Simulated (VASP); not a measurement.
# YIn (P4/mmm) in VASP: relaxation of shape and atoms at fixed volume with r2SCAN

Aim: the relaxation of shape and atoms at fixed volume of YIn with r2SCAN.

All numbers are computed with VASP 6.6.1; they aren't measurements. Logs are shortened: lines on timing, memory, paths and dates and some standing lists are left out, and cuts for length are marked.

## 1. The cell of the first run

Symmetry: P4/mmm, No. 123, tetragonal system. The conventional cell has a = 3.454 Å, b = 3.454 Å, c = 4.281 Å, α = 90.00°, β = 90.00°, γ = 90.00°. Within 4.3 Å of Y (site symmetry 4/mmm) lie 8 In at 3.25 Å and 6 Y at 3.45 to 4.28 Å. In (site symmetry 4/mmm) has 8 Y at 3.25 Å and 6 In at 3.45 to 4.28 Å within 4.3 Å.

## 2. Relaxation of shape and atoms at fixed volume, r2SCAN (25.54 Å³/atom)

Contents of POSCAR:

```
YIn
1.0
    3.4542881907      0.0000000000      0.0000000000
    0.0000000000      3.4542881907      0.0000000000
    0.0000000000      0.0000000000      4.2806869449
Y In
1 1
Direct
    0.0000000000      0.0000000000      0.0000000000
    0.5000000000      0.5000000000      0.5000000000
```

Contents of INCAR.step1:

```
PREC = Accurate ; ENCUT = 600
ISMEAR = 0 ; SIGMA = 0.1
LREAL = F ; LASPH = T
NELM = 100 ; GGA = PE
ALGO = Normal ; EDIFF = 1E-4
LWAVE = T ; LCHARG = F
```

Contents of INCAR.step2:

```
PREC = Accurate ; ENCUT = 600
EDIFF = 1E-6 ; ISMEAR = 0
SIGMA = 0.1 ; LREAL = F
LASPH = T ; NELM = 100
ALGO = Normal ; ISIF = 4
LWAVE = F ; LCHARG = F
METAGGA = R2SCAN ; LMIXTAU = T
IBRION = 2 ; NSW = 50
EDIFFG = -0.01 ; ISTART = 1
```

Contents of KPOINTS:

```
regular mesh
0
Gamma
  12 12 10
```

Potentials or basis: VASP PAW PBE potentials, release 64 (Y_sv, In_d).

On the command line:

```console
> cat potpaw_PBE.64/Y_sv/POTCAR potpaw_PBE.64/In_d/POTCAR > POTCAR
> cp INCAR.step1 INCAR
> mpirun -np 1 vasp_std > vasp.out
> cp INCAR.step2 INCAR
> mpirun -np 1 vasp_std > vasp.out
```

OUTCAR:

```text
PREC = Accurate
   ENCUT = 600
   EDIFF = 1E-6
   ISMEAR = 0
   LREAL = F
   LASPH = T
   NELM = 100
   ISIF = 4
   METAGGA = R2SCAN
   IBRION = 2
   NSW = 50
   EDIFFG = -0.01
   ISTART = 1

 ion  position               nearest neighbor table
   1  0.000  0.000  0.000-   2 3.25   2 3.25   2 3.25   2 3.25   2 3.25   2 3.25   2 3.25   2 3.25

   2  0.500  0.500  0.500-   1 3.25   1 3.25   1 3.25   1 3.25   1 3.25   1 3.25   1 3.25   1 3.25

  LATTYP: Found a simple tetragonal cell.
 ALAT       =     3.4542881907
 C/A-ratio  =     1.2392385084

  Lattice vectors:

 A1 = (   3.4542881907,   0.0000000000,   0.0000000000)
 A2 = (   0.0000000000,   3.4542881907,   0.0000000000)
 A3 = (   0.0000000000,   0.0000000000,   4.2806869449)

Analysis of symmetry for initial positions (statically):
=====================================================================
 Subroutine PRICEL returns:
 Original cell was already a primitive cell.

 Routine SETGRP: Setting up the symmetry group for a
 simple tetragonal supercell.

 Subroutine GETGRP returns: Found 16 space group operations
 (whereof 16 operations were pure point group operations)
 out of a pool of 16 trial point group operations.

The static configuration has the point symmetry D_4h.

Analysis of symmetry for dynamics (positions and initial velocities):
=====================================================================
 Subroutine PRICEL returns:
 Original cell was already a primitive cell.

 Routine SETGRP: Setting up the symmetry group for a
 simple tetragonal supercell.

 Subroutine GETGRP returns: Found 16 space group operations
 (whereof 16 operations were pure point group operations)
 out of a pool of 16 trial point group operations.

The dynamic configuration has the point symmetry D_4h.

 Subroutine INISYM returns: Found 16 space group operations
 (whereof 16 operations are pure point group operations),
 and found     1 'primitive' translations

----------------------------------------------------------------------------------------

                                     Primitive cell

  volume of cell :      51.0776

  direct lattice vectors                    reciprocal lattice vectors
     3.454288191  0.000000000  0.000000000     0.289495243  0.000000000  0.000000000
     0.000000000  3.454288191  0.000000000     0.000000000  0.289495243  0.000000000
     0.000000000  0.000000000  4.280686945     0.000000000  0.000000000  0.233607366

  length of vectors
     3.454288191  3.454288191  4.280686945     0.289495243  0.289495243  0.233607366

  position of ions in fractional coordinates (direct lattice)
     0.000000000  0.000000000  0.000000000
     0.500000000  0.500000000  0.500000000

  ion indices of the primitive-cell ions
   primitive index   ion index
                 1           1
                 2           2

----------------------------------------------------------------------------------------

 KPOINTS: regular mesh

Automatic generation of k-mesh.
 Grid dimensions read from file:
 generate k-points for:   12   12   10

 Generating k-lattice:

  Cartesian coordinates                     Fractional coordinates (reciprocal lattice)
     0.024124604  0.000000000  0.000000000     0.083333333  0.000000000  0.000000000
     0.000000000  0.024124604  0.000000000     0.000000000  0.083333333  0.000000000
     0.000000000  0.000000000  0.023360737     0.000000000  0.000000000  0.100000000

  Length of vectors
     0.024124604  0.024124604  0.023360737

  Shift w.r.t. Gamma in fractional coordinates (k-lattice)
     0.000000000  0.000000000  0.000000000

 Subroutine IBZKPT returns following result:
 ===========================================

 Found    168 irreducible k-points:

 Following reciprocal coordinates:
            Coordinates               Weight
  0.000000  0.000000  0.000000      1.000000
  0.083333  0.000000  0.000000      4.000000
  0.166667  0.000000  0.000000      4.000000
  0.250000  0.000000  0.000000      4.000000
  0.333333  0.000000  0.000000      4.000000
  0.416667  0.000000  0.000000      4.000000
[... 16 lines left out ...]
  0.333333  0.333333  0.000000      4.000000
  0.416667  0.333333  0.000000      8.000000
 [... further k-points ...]
   k-points           NKPTS =    168   k-points in BZ     NKDIM =    168   number of bands    NBANDS=     16
   number of dos      NEDOS =    301   number of ions     NIONS =      2
   total plane-waves  NPLWV =  28224
   dimension x,y,z NGX =    28 NGY =   28 NGZ =   36
   dimension x,y,z NGXF=    56 NGYF=   56 NGZF=   72
   ions per type =               1   1
   NGX,Y,Z   is equivalent  to a cutoff of  13.48, 13.48, 13.98 a.u.
   NGXF,Y,Z  is equivalent  to a cutoff of  26.95, 26.95, 27.96 a.u.
 SYSTEM =  unknown system
   PREC   = accura    normal or accurate (medium, high low for compatibility)
   ISTART =      1    job   : 0-new  1-cont  2-samecut
   ICHARG =      0    charge: 1-file 2-atom 10-const
   ISPIN  =      1    spin polarized calculation?
   LNONCOLLINEAR =      F non collinear calculations
   LSORBIT =      F    spin-orbit coupling
   LASPH  =      T    aspherical Exc in radial PAW
   ENCUT  =  600.0 eV  44.10 Ry    6.64 a.u.   6.90  6.90  8.55*2*pi/ulx,y,z
   NELM   =    100;   NELMIN=  2; NELMDL=  0     # of ELM steps
   EDIFF  = 0.1E-05   stopping-criterion for ELM
   LREAL  =      F    real-space projection
   EDIFFG = -.1E-01   stopping-criterion for IOM
   NSW    =     50    number of steps for IOM
   IBRION =      2    ionic relax: 0-MD 1-quasi-New 2-CG
   NFREE  =      1    steps in history (QN), initial steepest desc. (CG)
   ISIF   =      4    stress and relaxation
   ISYM   =      2    0-nonsym 1-usesym 2-fastsym
   POTIM  = 0.5000    time-step for ionic-motion
   TEBEG  =    0.0;   TEEND  =   0.0 temperature during run
   PSTRESS=    0.0 pullay stress
   NELECT =      24.0000    total number of electrons
   NUPDOWN=      -1.0000    fix difference up-down
   EMIN   =  10.00;   EMAX   =-10.00  energy-range for DOS
   EFERMI =   0.00;   METHOD = LEGACY
   ISMEAR =     0;   SIGMA  =   0.10  broadening in eV -4-tet -1-fermi 0-gaus
   EFERMI_NEDOS =   21; number of points for ismear=-14 and -15
   IALGO  =     38    algorithm
   IMIX   =      4    mixing-type and parameters
     AMIX     =   0.40;   BMIX     =  1.00
     AMIX_MAG =   1.60;   BMIX_MAG =  1.00
  volume/ion in A,a.u.               =      25.54       172.34
  Fermi-wavevector in a.u.,A,eV,Ry     =   1.272726  2.405104 22.039158  1.619832
  Thomas-Fermi vector in A             =   2.405589
   LORBIT       =      0    0 simple, 1 ext, 2 COOP (PROOUT), +10 PAW based schemes
   METAGGA = R2SCAN    functional components
   LHFCALC =     F    Hartree Fock is set to
   AEXX    =    0.0000 exact exchange contribution
   IVDW    =     0    specifies the selected vdW correction
   LEPSILON=     F    determine dielectric tensor
   LRPA    =     F    only Hartree local field effects (RPA)
 conjugate gradient relaxation of ions
 non-spin polarized calculation
 Gauss-broadening in eV      SIGMA  =   0.10
  energy-cutoff  :      600.00
  volume of cell :       51.08
 maximum number of plane-waves:      1724
 NGX is ok and might be reduce to    28
   NGX = 13   NGY = 13   NGZ = 17

--------------------------------------- Ionic step        1  -------------------------------------------

 number of electron      24.0000004 magnetization

 Free energy of the ion-electron system (eV)
  ---------------------------------------------------
  ext. energy  EPLUGINS =         0.00000000
  ---------------------------------------------------
  free energy    TOTEN  =       -44.09614003 eV

  energy without entropy =      -44.09050507  energy(sigma->0) =      -44.09332255

------------------------ aborting loop because EDIFF is reached ----------------------------------------

  FORCE on cell =-STRESS in cart. coord.  units (eV):
  Direction    XX          YY          ZZ          XY          YZ          ZX
  --------------------------------------------------------------------------------------
  -------------------------------------------------------------------------------------
  Total        0.6416651      0.6416651      0.7017100      0.0000000      0.0000000      0.0000000
  in kB       20.1274323     20.1274323     22.0108915      0.0000000      0.0000000      0.0000000
  external PRESSURE =      20.7552521 kB  Pullay stress =       0.0000000 kB

 VOLUME and BASIS-vectors are now :
 -----------------------------------------------------------------------------
  energy-cutoff  :      600.00
  volume of cell :       51.08
      direct lattice vectors                 reciprocal lattice vectors
     3.454288191  0.000000000  0.000000000     0.289495243  0.000000000  0.000000000
     0.000000000  3.454288191  0.000000000     0.000000000  0.289495243  0.000000000
     0.000000000  0.000000000  4.280686945     0.000000000  0.000000000  0.233607366
[... 37 lines left out ...]
 POSITION                                       TOTAL-FORCE (eV/Angst)
 -----------------------------------------------------------------------------------
      0.00000      0.00000      0.00000         0.000000     -0.000000      0.000000
      1.72631      1.72631      2.14241         0.000000      0.000000      0.000000
 -----------------------------------------------------------------------------------
    total drift:                                0.000000      0.000000      0.000000

  FREE ENERGIE OF THE ION-ELECTRON SYSTEM (eV)
  ---------------------------------------------------
  free  energy   TOTEN  =       -44.0961911794 eV

  energy  without entropy=      -44.0905776498  energy(sigma->0) =      -44.09338441

--------------------------------------- Ionic step        3  -------------------------------------------

 number of electron      24.0000001 magnetization

 Free energy of the ion-electron system (eV)
  ---------------------------------------------------
  ext. energy  EPLUGINS =         0.00000000
  ---------------------------------------------------
  free energy    TOTEN  =       -44.09627233 eV

  energy without entropy =      -44.09070898  energy(sigma->0) =      -44.09349065

 E-fermi :   6.2788     XC(G=0): -11.2117

 val. band max:        6.2753565592   @ k =   0.2500   0.1667   0.0000
 cond. band min:       6.2970287410   @ k =   0.1667   0.1667   0.3000
 fundamental gap:      0.0216721818
 Fermi energy:         6.2788111795

 k-point     1 :       0.0000    0.0000    0.0000
  band No.  band energies     occupation
      1     -38.1393      2.00000
      2     -17.5221      2.00000
      3     -17.2800      2.00000
      4     -17.2800      2.00000
      5      -8.7094      2.00000
      6      -8.5815      2.00000
[... 8 lines left out ...]
     15      10.0622      0.00000
     16      11.1757      0.00000
[... 419 lines left out ...]
 k-point    24 :       0.4167    0.3333    0.0000
  band No.  band energies     occupation
      1     -38.0760      2.00000
      2     -17.6648      2.00000
      3     -17.5727      2.00000
      4     -17.4314      2.00000
      5      -8.6264      2.00000
      6      -8.5779      2.00000
[... 8 lines left out ...]
     15       8.0540      0.00000
     16      10.8625      0.00000

 [... further k-points ...]

------------------------ aborting loop because EDIFF is reached ----------------------------------------

  FORCE on cell =-STRESS in cart. coord.  units (eV):
  Direction    XX          YY          ZZ          XY          YZ          ZX
  --------------------------------------------------------------------------------------
  -------------------------------------------------------------------------------------
  Total        0.6517439      0.6517439      0.6585336      0.0000000     -0.0000000      0.0000000
  in kB       20.4435800     20.4435800     20.6565555      0.0000000     -0.0000000      0.0000000
  external PRESSURE =      20.5145718 kB  Pullay stress =       0.0000000 kB

 VOLUME and BASIS-vectors are now :
 -----------------------------------------------------------------------------
  energy-cutoff  :      600.00
  volume of cell :       51.08
      direct lattice vectors                 reciprocal lattice vectors
     3.447630280  0.000000000  0.000000000     0.290054304  0.000000000  0.000000000
     0.000000000  3.447630280  0.000000000     0.000000000  0.290054304 -0.000000000
     0.000000000  0.000000000  4.297236254     0.000000000 -0.000000000  0.232707708

 POSITION                                       TOTAL-FORCE (eV/Angst)
 -----------------------------------------------------------------------------------
      0.00000      0.00000      0.00000         0.000000     -0.000000      0.000000
      1.72382      1.72382      2.14862         0.000000      0.000000      0.000000
 -----------------------------------------------------------------------------------
    total drift:                                0.000000      0.000000      0.000000

  FREE ENERGIE OF THE ION-ELECTRON SYSTEM (eV)
  ---------------------------------------------------
  free  energy   TOTEN  =       -44.0962723308 eV

  energy  without entropy=      -44.0907089773  energy(sigma->0) =      -44.09349065

 reached required accuracy - stopping structural energy minimisation
```

Wall time 20 min (1 thread of Oxide Virtual Turin-like, shared host); peak memory 0.32 GiB.

What came out:

```
Free energy               : -44.0963 eV
Energy gained by relaxing : 0.1 meV/atom
Ionic steps               : 3
Pressure after relaxing   : 2.1 GPa
Band gap on the k mesh    : zero (bands 12 and 13 overlap by 2.33 eV)
```

Step by step:
| step | energy change (eV) | largest force (eV/Å) | pressure (GPa) | volume (Å³) |
| --- | --- | --- | --- | --- |
| 1 | 0.0000 | 0.0000 | 2.08 | 51.08 |
| 2 | -0.0001 | 0.0000 | 2.06 | 51.08 |
| 3 | -0.0001 | 0.0000 | 2.05 | 51.08 |

Final structure:
```
CELL_PARAMETERS angstrom
3.44763 0.00000 0.00000
0.00000 3.44763 0.00000
0.00000 0.00000 4.29724
ATOMIC_POSITIONS crystal
Y 0.00000 0.00000 0.00000
In 0.50000 0.50000 0.50000
```

Caveat: the PAW data sets were made with another functional, which shifts forces and pressure a little; spin-orbit coupling is left out, which moves the levels of the heavy elements.

The gap in the log of VASP goes by the Fermi energy; the results here count the filled bands.